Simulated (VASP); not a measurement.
# PbSeS with r2SCAN: from relaxation to properties, part 3 of 5

What structure does PbSeS take at this level, and what are its properties? The cell is invented: it takes the structure of a Materials Project entry for HfSeS (space group 156 there), with some of its atoms replaced by other elements, volume scaled by an estimate. It may not be a known or stable phase.

VASP 6.6.1, plane waves and PAW; the level of theory is named at each step.

So far, gap on the k-mesh (eV): step 2 (rough relaxation of the start cell) 0.406; step 3 (full relaxation (r2SCAN)) 0.325; step 4 (second relaxation) 0.325. The relaxed cell has a = 3.920, c = 6.062 Å (conventional setting).

## (5) Single point with fields (r2SCAN)

Level of this step: r2SCAN; plane waves and PAW (Pb_d, Se, S); invented cell (VASP).

A single point on the relaxed cell gives a clean self-consistent state, with density, ELF and potential written out.

The input, INCAR:

```
SYSTEM = PbSeS
PREC = Accurate
ENCUT = 400
EDIFF = 1E-06
NELM = 100
ISMEAR = 0
SIGMA = 0.05
LREAL = .FALSE.
ALGO = Normal
METAGGA = R2SCAN
LASPH = .TRUE.
NBANDS = 19
LORBIT = 11
LWAVE = .FALSE.
LCHARG = .TRUE.
ISIF = 2
LELF = .TRUE.
LVHAR = .TRUE.
```

The input, POSCAR:

```
PbSeS
1.0
    3.9201910607      0.0000000000      0.0000000000
   -1.9600955304      3.3949855061      0.0000000000
    0.0000000000      0.0000000000      6.0617777906
Pb Se S
1 1 1
Direct
    0.0000000000      0.0000000000      0.9921889241
    0.3333333300      0.6666666700      0.2655319628
    0.6666666700      0.3333333300      0.7422791131
```

The input, KPOINTS:

```
Automatic mesh
0
Gamma
7 7 4
0 0 0
```

PAW data sets: Pb_d, Se and S (PBE family, release 64).

Command:

```sh
$ mpirun -np 1 vasp_std
```

Log:

```text
[... set-up lines as in an earlier step ...]
 entering main loop
       N       E                     dE             d eps       ncg     rms          rms(c)
[... 14 cycles as in an earlier step ...]
   1 F= -.78832290E+02 E0= -.78832290E+02  d E =-.188193E-07
```

The job ended after 79 s (1 MPI rank of Intel Xeon 6975P-C (Granite Rapids), shared host; peak memory 0.19 GiB).

From OUTCAR (step 5):

```text
   NELECT =      26.0000    total number of electrons

 E-fermi :   3.4732

[... 20 parts as in an earlier step ...]

[... 2 further parts left out ...]
```

This step gave:

```
SCF cycles : 14
```

Valence electrons inside each PAW sphere by angular momentum. Sphere charges, by row:

```
atom  s (e)  p (e)  d (e)  tot (e)
 Pb1  1.187  0.776  9.893    11.86
 Se2   1.49   2.31  0.022    3.823
  S3  1.362  2.294      0    3.657
```

Electrostatic potential energy in the ac plane at fractional y = 0.000, with atoms of Pb within 0.2 Å of it. With pseudopotentials it is smooth inside the atoms' cores, unlike the true potential.

Ten even steps from '0' (-80 eV) to '9' (6 eV), each cell a mean:
```
00258999998410
01378999998621
45789999999864
78899999999987
99999999999999
99999999999999
99999999999999
99999999999999
99999999999999
99999999999999
99999999999999
99999999999999
99999999999999
99999999999999
99999999999999
99999999999999
89999999999999
67899999999876
23689999999753
00368999998520
00158999997400
```
Columns run along a (3.9 Å; values clipped at the 3rd and 97th percentile), rows up along c (6.1 Å). Atoms in or near the plane, at fractional coordinates: Pb at (0.00, 0.99).

Valence density in the ac plane at fractional y = 0.000, with atoms of Pb within 0.2 Å of it. It is the smooth field of the valence electrons, not physical close to the nuclei.

Values in e/Å³, 21 rows by 14 columns, each cell a mean:
```
7.2 5.6 2.9 1.1 0.4 0.2 0.1 0.1 0.1 0.2 0.5 1.5 3.8 6.2
4.6 3.7 1.9 0.7 0.3 0.2 0.1 0.1 0.1 0.2 0.4 1.0 2.5 4.0
1.8 1.4 0.7 0.4 0.2 0.2 0.2 0.2 0.2 0.2 0.3 0.4 0.9 1.5
0.5 0.5 0.3 0.2 0.2 0.2 0.2 0.2 0.2 0.2 0.2 0.2 0.4 0.5
0.2 0.1 0.1 0.1 0.2 0.2 0.3 0.3 0.3 0.2 0.2 0.1 0.1 0.2
0.1 0.1 0.1 0.1 0.2 0.2 0.3 0.3 0.3 0.2 0.1 0.1 0.1 0.1
0.0 0.0 0.0 0.1 0.1 0.2 0.2 0.2 0.2 0.1 0.1 0.1 0.0 0.0
0.0 0.0 0.0 0.0 0.1 0.1 0.1 0.1 0.1 0.1 0.1 0.0 0.0 0.0
0.0 0.0 0.0 0.0 0.0 0.1 0.1 0.1 0.1 0.1 0.0 0.0 0.0 0.0
0.0 0.0 0.0 0.0 0.0 0.0 0.1 0.1 0.1 0.0 0.0 0.0 0.0 0.0
0.0 0.0 0.0 0.0 0.0 0.0 0.1 0.1 0.1 0.0 0.0 0.0 0.0 0.0
0.0 0.0 0.0 0.0 0.0 0.1 0.1 0.1 0.1 0.1 0.0 0.0 0.0 0.0
0.0 0.0 0.0 0.0 0.1 0.1 0.1 0.2 0.1 0.1 0.1 0.0 0.0 0.0
0.0 0.0 0.0 0.1 0.1 0.2 0.2 0.2 0.2 0.2 0.1 0.1 0.0 0.0
0.0 0.1 0.1 0.1 0.2 0.2 0.3 0.3 0.3 0.2 0.1 0.1 0.1 0.1
0.1 0.1 0.1 0.1 0.2 0.3 0.3 0.3 0.3 0.2 0.2 0.1 0.1 0.1
0.2 0.2 0.2 0.2 0.2 0.2 0.3 0.3 0.3 0.2 0.2 0.2 0.2 0.2
0.9 0.7 0.4 0.3 0.2 0.2 0.2 0.2 0.2 0.2 0.2 0.3 0.5 0.8
2.5 2.0 1.1 0.5 0.3 0.2 0.2 0.2 0.2 0.2 0.3 0.6 1.4 2.2
5.7 4.5 2.4 0.9 0.3 0.2 0.1 0.1 0.1 0.2 0.4 1.2 3.1 4.9
7.8 6.1 3.2 1.2 0.4 0.2 0.1 0.1 0.1 0.2 0.5 1.6 4.1 6.7
```
Columns run along a (3.9 Å), rows up along c (6.1 Å). Atoms in or near the plane, at fractional coordinates: Pb at (0.00, 0.99).

ELF in the ac plane at fractional y = 0.000, with atoms of Pb within 0.2 Å of it. It is the smooth field of the valence electrons, not physical close to the nuclei.

Ten even steps from '_' (0.00) to '@' (0.78), each cell a mean:
```
::..--++--::......::==++::..
..::==++--::::--::::--++==::
==++++----==++**++==--==++++
====----==**##%%##**==----==
::::::--++%%%%@@%%##++::::::
......--**%%@@@@@@##++::....
____..::++%%%%@@%%##==::____
______..==**######++--..____
________..::------::..______
____________________________
____________________________
________::--====--::..______
______::==##%%%%##**==..____
____..--**%%@@@@@@%%++::____
____..==##@@@@@@@@%%**--..__
....::==**%%@@@@@@%%**--::..
----::--**%%%%@@%%##++--::--
++++==--==**######++==--==++
--==++==--========----==++==
....==++--::::..::::==++--..
==..--++--::......::==++::..
```
Columns run along a (3.9 Å), rows up along c (6.1 Å). Atoms in or near the plane, at fractional coordinates: Pb at (0.00, 0.99).

In this run the pressure is -0.01 GPa, small enough to go on.

## (6) Bands along the symmetry lines (r2SCAN)

The mesh alone shows little of the dispersion and can miss band extrema, so KPOINTS_OPT adds a path through the symmetry points after the self-consistent cycle.

INCAR, as its differences from that of step 5:

```diff
@@ -11,8 +11,5 @@
 LASPH = .TRUE.
-NBANDS = 19
+NBANDS = 26
 LORBIT = 11
 LWAVE = .FALSE.
-LCHARG = .TRUE.
-ISIF = 2
-LELF = .TRUE.
-LVHAR = .TRUE.
+LCHARG = .FALSE.
```

POSCAR is that of step 5.

KPOINTS is that of step 5.

The input, KPOINTS_OPT:

```
Line mode
16
Line-mode
Reciprocal
  0.00000000   0.00000000   0.00000000 GAMMA
  0.50000000   0.00000000   0.00000000 M

  0.50000000   0.00000000   0.00000000 M
  0.33333333   0.33333333   0.00000000 K

  0.33333333   0.33333333   0.00000000 K
  0.00000000   0.00000000   0.00000000 GAMMA

  0.00000000   0.00000000   0.00000000 GAMMA
  0.00000000   0.00000000   0.50000000 A

  0.00000000   0.00000000   0.50000000 A
  0.50000000   0.00000000   0.50000000 L

  0.50000000   0.00000000   0.50000000 L
  0.33333333   0.33333333   0.50000000 H

  0.33333333   0.33333333   0.50000000 H
  0.00000000   0.00000000   0.50000000 A

  0.50000000   0.00000000   0.50000000 L
  0.50000000   0.00000000   0.00000000 M

  0.33333333   0.33333333   0.00000000 K
  0.33333333   0.33333333   0.50000000 H
```

Command:

```sh
$ mpirun -np 1 vasp_std
```

Log:

```text
[... set-up lines as in an earlier step ...]
 entering main loop
       N       E                     dE             d eps       ncg     rms          rms(c)
DAV:   1     0.136983298718E+03    0.13698E+03   -0.99172E+03  1456   0.810E+02
DAV:   2    -0.655858214908E+02   -0.20257E+03   -0.18912E+03  1578   0.249E+02
DAV:   3    -0.843668470070E+02   -0.18781E+02   -0.18486E+02  1842   0.857E+01
DAV:   4    -0.849536839995E+02   -0.58684E+00   -0.58569E+00  1848   0.159E+01
DAV:   5    -0.849754734549E+02   -0.21789E-01   -0.21786E-01  2084   0.318E+00    0.562E+00
DAV:   6    -0.788149577415E+02    0.61605E+01   -0.22356E+00  1776   0.217E+01    0.425E+00
DAV:   7    -0.788186054163E+02   -0.36477E-02   -0.25028E-01  1754   0.289E+00    0.238E+00
DAV:   8    -0.788313676826E+02   -0.12762E-01   -0.27298E-02  2008   0.130E+00    0.468E-01
DAV:   9    -0.788322504697E+02   -0.88279E-03   -0.28937E-03  1876   0.314E-01    0.129E-01
DAV:  10    -0.788322166755E+02    0.33794E-04   -0.37766E-04  1806   0.133E-01    0.617E-02
DAV:  11    -0.788322779247E+02   -0.61249E-04   -0.11113E-04  1738   0.738E-02    0.421E-02
DAV:  12    -0.788322886043E+02   -0.10680E-04   -0.15528E-05  1824   0.284E-02    0.110E-02
DAV:  13    -0.788322894297E+02   -0.82539E-06   -0.45287E-06  1698   0.160E-02
   1 F= -.78832289E+02 E0= -.78832289E+02  d E =-.186694E-07
 Start KPOINTS_OPT (optional k-point list driver)
k-point batch [1-28\144]
       N       E                     dE             ncg
DAV:   1     0.164634425567E+04   -0.12805E+05     1456
DAV:   2    -0.405599417651E+04   -0.57023E+04     1578
DAV:   3    -0.459528262042E+04   -0.53929E+03     1826
DAV:   4    -0.461244964957E+04   -0.17167E+02     1872
DAV:   5    -0.461307553580E+04   -0.62589E+00     2088
DAV:   6    -0.461309429952E+04   -0.18764E-01     1962
DAV:   7    -0.461309507993E+04   -0.78041E-03     2166
DAV:   8    -0.461309508404E+04   -0.41031E-05     1556
DAV:   9    -0.461309508427E+04   -0.23821E-06     1314
[...]
k-point batch [141-144\144]
       N       E                     dE             ncg
DAV:   1     0.183482548027E+05   -0.30095E+04      208
DAV:   2     0.175225934157E+05   -0.82566E+03      226
DAV:   3     0.174475912316E+05   -0.75002E+02      270
DAV:   4     0.174453370529E+05   -0.22542E+01      248
DAV:   5     0.174452502585E+05   -0.86794E-01      320
DAV:   6     0.174452481122E+05   -0.21463E-02      272
DAV:   7     0.174452479923E+05   -0.11992E-03      328
DAV:   8     0.174452479918E+05   -0.43835E-06      208
```

Run time: 6.7 min. Hardware: 1 MPI rank; peak memory 0.21 GiB.

From OUTCAR (step 6):

```text
   k-points           NKPTS =     28   k-points in BZ     NKDIM =     28   number of bands    NBANDS=     26

   NELECT =      26.0000    total number of electrons

 E-fermi :   3.4730

 k-point     1 :       0.0000    0.0000    0.0000
  band No.  band energies     occupation
    ...
      9       2.3841      2.00000
     10       2.3841      2.00000
     11       3.1286      2.00000
     12       3.1286      2.00000
     13       3.1924      2.00000
     14       3.6286      0.00001
     15       6.9366      0.00000
     16       8.6317      0.00000
     17       8.6317      0.00000
     18      12.7191      0.00000
    ...

  Total        0.0032789      0.0032789     -0.0108789     -0.0000000     -0.0000000     -0.0000000
  in kB        0.0651176      0.0651177     -0.2160485     -0.0000000     -0.0000000     -0.0000000
  external PRESSURE =      -0.0286044 kB  Pullay stress =       0.0000000 kB

 POSITION                                       TOTAL-FORCE (eV/Angst)
 -----------------------------------------------------------------------------------
      0.00000      0.00000      6.01443         0.000000      0.000000     -0.006427
     -0.00000      2.26332      1.60960        -0.000000     -0.000000      0.001391
      1.96010      1.13166      4.49953         0.000000      0.000000      0.005036
 -----------------------------------------------------------------------------------
    total drift:                               -0.000003      0.000003     -0.000923

  FREE ENERGIE OF THE ION-ELECTRON SYSTEM (eV)
  ---------------------------------------------------
  free  energy   TOTEN  =       -78.8322894297 eV

  energy  without entropy=      -78.8322894111  energy(sigma->0) =      -78.83228942

[... 8 parts as in an earlier step ...]

[... 8 further parts left out ...]
```

Spin-orbit coupling is off here; with elements this heavy it splits and shifts levels by tenths of an eV or more.

Numbers from this step:

* SCF cycles: 13
* bands: 26
* pressure: -0.002860 GPa
* least gap on mesh and path: 0.2707 eV
* least direct gap on mesh and path: 0.4360 eV
* valence top at k: 0.08889, 0.08889, 0

The electronic bands at the labelled points (eV, zero at the valence-band top; v1 is the highest filled band, c1 the lowest empty one):

```
          point     v4     v3     v2     v1    c1    c2    c3    c4
              Γ  -0.97  -0.23  -0.23  -0.17  0.27  3.58  5.27  5.27
0.53 of the way  -2.23  -1.94  -0.30  -0.14  1.30  4.38  5.80  6.02
              M  -2.77  -2.48  -1.25  -0.22  0.88  4.30  5.75  6.19
0.53 of the way  -2.90  -2.63  -1.26  -1.14  0.83  5.57  6.13  6.87
              K  -3.04  -2.87  -1.57  -1.42  0.64  6.59  6.61  7.03
0.47 of the way  -3.07  -1.47  -1.09  -0.26  1.28  5.31  5.65  6.14
              Γ  -0.97  -0.23  -0.23  -0.17  0.27  3.58  5.27  5.27
0.53 of the way  -1.02  -1.02  -0.14  -0.14  1.31  3.56  5.10  5.10
              A  -1.05  -1.05  -0.07  -0.07  1.75  3.52  4.96  4.96
0.47 of the way  -1.63  -1.63  -1.20  -0.42  1.10  4.78  5.95  6.12
              L  -2.24  -1.77  -0.83  -0.70  0.45  4.55  5.50  6.59
0.53 of the way  -3.27  -2.58  -0.48  -0.32  1.16  4.98  5.62  6.14
              H  -3.71  -3.36  -0.33  -0.19  1.64  5.09  5.14  6.62
0.47 of the way  -2.56  -1.90  -0.87  -0.65  1.35  5.06  5.94  6.26
              A  -1.05  -1.05  -0.07  -0.07  1.75  3.52  4.96  4.96
      jump to L  -2.24  -1.77  -0.83  -0.70  0.45  4.55  5.50  6.59
0.53 of the way  -2.43  -2.39  -0.76  -0.43  0.46  4.47  6.10  6.33
              M  -2.77  -2.48  -1.25  -0.22  0.88  4.30  5.75  6.19
      jump to K  -3.04  -2.87  -1.57  -1.42  0.64  6.59  6.61  7.03
0.47 of the way  -3.41  -3.11  -0.97  -0.84  1.09  5.88  5.93  6.89
              H  -3.71  -3.36  -0.33  -0.19  1.64  5.09  5.14  6.62
```

Of the projections kept (Pb, Se, S), the largest for each band there; the rest of the weight can lie on other orbitals:

```
point       v4       v3       v2       v1       c1       c2       c3       c4
    Γ   S 0.82  Se 0.85  Se 0.85   S 0.62  Se 0.46  Pb 0.64  Pb 0.78  Pb 0.78
    M   S 0.43   S 0.47  Se 0.47  Se 0.57  Se 0.36  Pb 0.61  Pb 0.66  Se 0.43
    K  Se 0.44  Se 0.35   S 0.59  Se 0.67  Se 0.35  Pb 0.42  Pb 0.38  Pb 0.53
    Γ   S 0.82  Se 0.85  Se 0.85   S 0.62  Se 0.46  Pb 0.64  Pb 0.78  Pb 0.78
    A   S 0.73   S 0.73  Se 0.77  Se 0.77  Se 0.35  Pb 0.67  Pb 0.82  Pb 0.82
    L   S 0.49   S 0.45  Se 0.50  Se 0.61  Se 0.35  Pb 0.38  Pb 0.69  Pb 0.60
```

The path lowers the gap by 0.05 eV against the mesh alone, so a band edge lies off the mesh.

## (7) Total and projected DOS (r2SCAN)

A density of states needs more k-points than a total energy; ISMEAR = -5 takes tetrahedra, and LORBIT projects the states on the PAW spheres. The mesh is finer than in the run before.

INCAR, as its differences from that of step 6:

```diff
@@ -5,3 +5,3 @@
 NELM = 100
-ISMEAR = 0
+ISMEAR = -5
 SIGMA = 0.05
@@ -15 +15,2 @@
 LCHARG = .FALSE.
+NEDOS = 2001
```

POSCAR is that of step 6.

The input, KPOINTS:

```
Automatic mesh
0
Gamma
10 10 6
0 0 0
```

Command:

```sh
$ mpirun -np 1 vasp_std
```

Log:

```text
[... set-up lines as in an earlier step ...]
 entering main loop
       N       E                     dE             d eps       ncg     rms          rms(c)
DAV:   1     0.135918002924E+03    0.13592E+03   -0.10013E+04  3760   0.822E+02
DAV:   2    -0.664249665040E+02   -0.20234E+03   -0.19010E+03  3994   0.249E+02
DAV:   3    -0.844008428572E+02   -0.17976E+02   -0.17720E+02  4866   0.836E+01
DAV:   4    -0.849578121229E+02   -0.55697E+00   -0.55611E+00  4572   0.157E+01
DAV:   5    -0.849786209291E+02   -0.20809E-01   -0.20806E-01  5500   0.312E+00    0.563E+00
DAV:   6    -0.788181356559E+02    0.61605E+01   -0.22263E+00  4604   0.217E+01    0.426E+00
DAV:   7    -0.788218376763E+02   -0.37020E-02   -0.25056E-01  4388   0.289E+00    0.237E+00
DAV:   8    -0.788345281162E+02   -0.12690E-01   -0.27252E-02  5156   0.130E+00    0.468E-01
DAV:   9    -0.788354108302E+02   -0.88271E-03   -0.29163E-03  4768   0.314E-01    0.129E-01
DAV:  10    -0.788353755647E+02    0.35266E-04   -0.38229E-04  4588   0.134E-01    0.616E-02
DAV:  11    -0.788354364162E+02   -0.60852E-04   -0.11080E-04  4568   0.735E-02    0.423E-02
DAV:  12    -0.788354471399E+02   -0.10724E-04   -0.15537E-05  4682   0.285E-02    0.111E-02
DAV:  13    -0.788354479838E+02   -0.84392E-06   -0.45750E-06  4266   0.161E-02
   1 F= -.78835448E+02 E0= -.78835448E+02  d E =0.000000E+00
```

The job ended after 4.3 min (1 MPI rank; peak memory 0.25 GiB).

From OUTCAR (step 7):

```text
   k-points           NKPTS =     72   k-points in BZ     NKDIM =     72   number of bands    NBANDS=     26

   NELECT =      26.0000    total number of electrons

 E-fermi :   3.3624

 k-point     1 :       0.0000    0.0000    0.0000
  band No.  band energies     occupation
    ...
      9       2.3832      2.00000
     10       2.3832      2.00000
     11       3.1270      2.00000
     12       3.1270      2.00000
     13       3.1917      2.00000
     14       3.6283      0.00000
     15       6.9360      0.00000
     16       8.6315      0.00000
     17       8.6315      0.00000
     18      12.7187      0.00000
    ...

  Total       -0.0021014     -0.0021014     -0.0034807      0.0000000      0.0000000      0.0000000
  in kB       -0.0417327     -0.0417328     -0.0691244      0.0000000      0.0000000      0.0000000
  external PRESSURE =      -0.0508633 kB  Pullay stress =       0.0000000 kB

 POSITION                                       TOTAL-FORCE (eV/Angst)
 -----------------------------------------------------------------------------------
      0.00000      0.00000      6.01443         0.000000      0.000000     -0.010809
     -0.00000      2.26332      1.60960         0.000000     -0.000000      0.006155
      1.96010      1.13166      4.49953        -0.000000      0.000000      0.004654
 -----------------------------------------------------------------------------------
    total drift:                               -0.000003      0.000003     -0.000928

  FREE ENERGIE OF THE ION-ELECTRON SYSTEM (eV)
  ---------------------------------------------------
  free  energy   TOTEN  =       -78.8354479838 eV

  energy  without entropy=      -78.8354479838  energy(sigma->0) =      -78.83544798

[... 6 parts as in an earlier step ...]

[... 10 further parts left out ...]
```

This step gave:

```
irreducible k-points           : 72
free energy (TOTEN)            : -78.8354 eV
Fermi energy                   : 3.362 eV
pressure                       : -0.005086 GPa
valence top at k               : 0.1, 0.1, 0
conduction bottom at k         : 0, 0.4, 0.3333
gap on the k-mesh              : 0.2546 eV
least direct gap on the k-mesh : 0.4366 eV
```

The density of states has structure finer than the step of the table below, so its rows give means over 0.5 eV, whole bins alone (the curve runs from -12.0 to 8.25 eV). Peaks (eV: height): total -11.72: 9.49, -2.43: 3.12, -0.36: 5.62, 5.85: 5.26; Se p -2.43: 0.516, -0.36: 1.87, 1.34: 0.709, 5.85: 0.418; S p -2.43: 0.704, -1.13: 0.814, -0.36: 1.23, 1.34: 0.656; Pb p -2.43: 0.349, 5.12: 0.835, 5.85: 1.64, 6.21: 0.989; Pb s -8.15: 0.811, -7.98: 1.59, 1.34: 0.561.

States under -12.0 eV and over 8.2 eV are left out. The density of states by energy, zero at the valence-band top; means over each step; 7 of 8 lines; values in states/eV/cell:

```
energy (eV)   total     Se p      S p     Pb p     Pb s     Pb d      S s
      -11.5    1.51  0.00185  0.00239   0.0141   0.0236   0.0785    0.553
      -11.0       0        0        0        0        0        0        0
      -10.5       0        0        0        0        0        0        0
      -10.0       0        0        0        0        0        0        0
       -9.5       0        0        0        0        0        0        0
       -9.0       0        0        0        0        0        0        0
       -8.5       0        0        0        0        0        0        0
       -8.0    1.62   0.0665   0.0709  0.00158    0.875  0.00530   0.0521
       -7.5    1.01   0.0410   0.0431  0.00226    0.503  0.00263   0.0640
       -7.0   0.811   0.0347   0.0344  0.00158    0.365  0.00151   0.0756
       -6.5   0.501   0.0235   0.0216   5.8e-4    0.206  0.00120   0.0574
       -6.0  0.0594  0.00268  0.00234   3.4e-5   0.0239   1.6e-4  0.00806
       -5.5       0        0        0        0        0        0        0
       -5.0       0        0        0        0        0        0        0
       -4.5  0.0951   0.0147   0.0145   0.0123   4.2e-5   1.5e-4   7.6e-4
       -4.0    1.34    0.206    0.220    0.173   7.0e-4  0.00562  0.00949
       -3.5    1.61    0.245    0.290    0.201  0.00215   0.0114  0.00994
       -3.0    1.97    0.310    0.394    0.229  0.00646   0.0139   0.0124
       -2.5    2.84    0.475    0.626    0.314  0.00902   0.0173   0.0158
       -2.0    2.40    0.406    0.589    0.235  0.00786   0.0172   0.0145
       -1.5    1.70    0.304    0.476    0.113  0.00481   0.0223  0.00472
       -1.0    2.90    0.752    0.676   0.0909   0.0183   0.0581  0.00995
       -0.5    4.11     1.33    0.888   0.0497   0.0145    0.106  0.00884
        0.0    1.03    0.376    0.211   0.0112   9.3e-4   0.0250  0.00135
        0.5   0.432   0.0881   0.0832  0.00342   0.0783  0.00432  0.00274
        1.0    2.23    0.497    0.461   0.0188    0.406   0.0170  0.00870
        1.5    1.35    0.319    0.291   0.0138    0.254  0.00843  0.00907
        2.0  2.6e-4   6.0e-5   5.3e-5   2.8e-6   4.9e-5   2.8e-6        0
        2.5       0        0        0        0        0        0        0
        3.0       0        0        0        0        0        0        0
        3.5  0.0199   7.4e-4   2.5e-4  0.00544   4.9e-5        0   8.5e-4
        4.0   0.235   0.0118  0.00474   0.0654   4.6e-4   3.0e-4  0.00987
        4.5    1.34   0.0874   0.0620    0.335  0.00341  0.00280   0.0516
        5.0    2.22    0.159    0.134    0.584  0.00301  0.00371   0.0568
        5.5    2.01    0.157    0.148    0.625  0.00133  0.00352   0.0262
        6.0    3.52    0.301    0.297     1.09  0.00198  0.00906   0.0235
        6.5    2.27    0.207    0.241    0.602  0.00200   0.0223  0.00776
        7.0    1.48    0.101    0.127    0.195  0.00309   0.0566  0.00230
        7.5    1.75   0.0689   0.0443   0.0766  0.00245    0.104  0.00103
        8.0   0.908   0.0328   0.0160   0.0308  0.00174   0.0484  0.00110
```

The gap on this mesh is 0.25 eV. In the top eV of the valence band the largest shares in the PAW spheres are Se p 32 % and S p 21 %; in the lowest eV of the conduction band, Se p 22 %, S p 20 % and Pb s 18 %. The rest lies in smaller channels or between the spheres.

(Part 3 of 5 ends here.)

[Lines on the potential files, build, host, timing and source positions are cut from VASP's logs without a mark.]

[Logs are printed without paths, hosts, clocks, repeated set-up lines and the standing remarks that a program may print on its own settings, such as how far it seeks lower states.]

[Hosts, paths, dates, database ids (printed as entryN), source tags and the programs' standing remarks are cut or masked in the printed files.]

[A measured line is paired with the nearest computed mode of its activity, which favours agreement.]

[In band tables of VASP the shares of atoms and orbitals are scaled to a sum of 1 inside the atoms' spheres.]
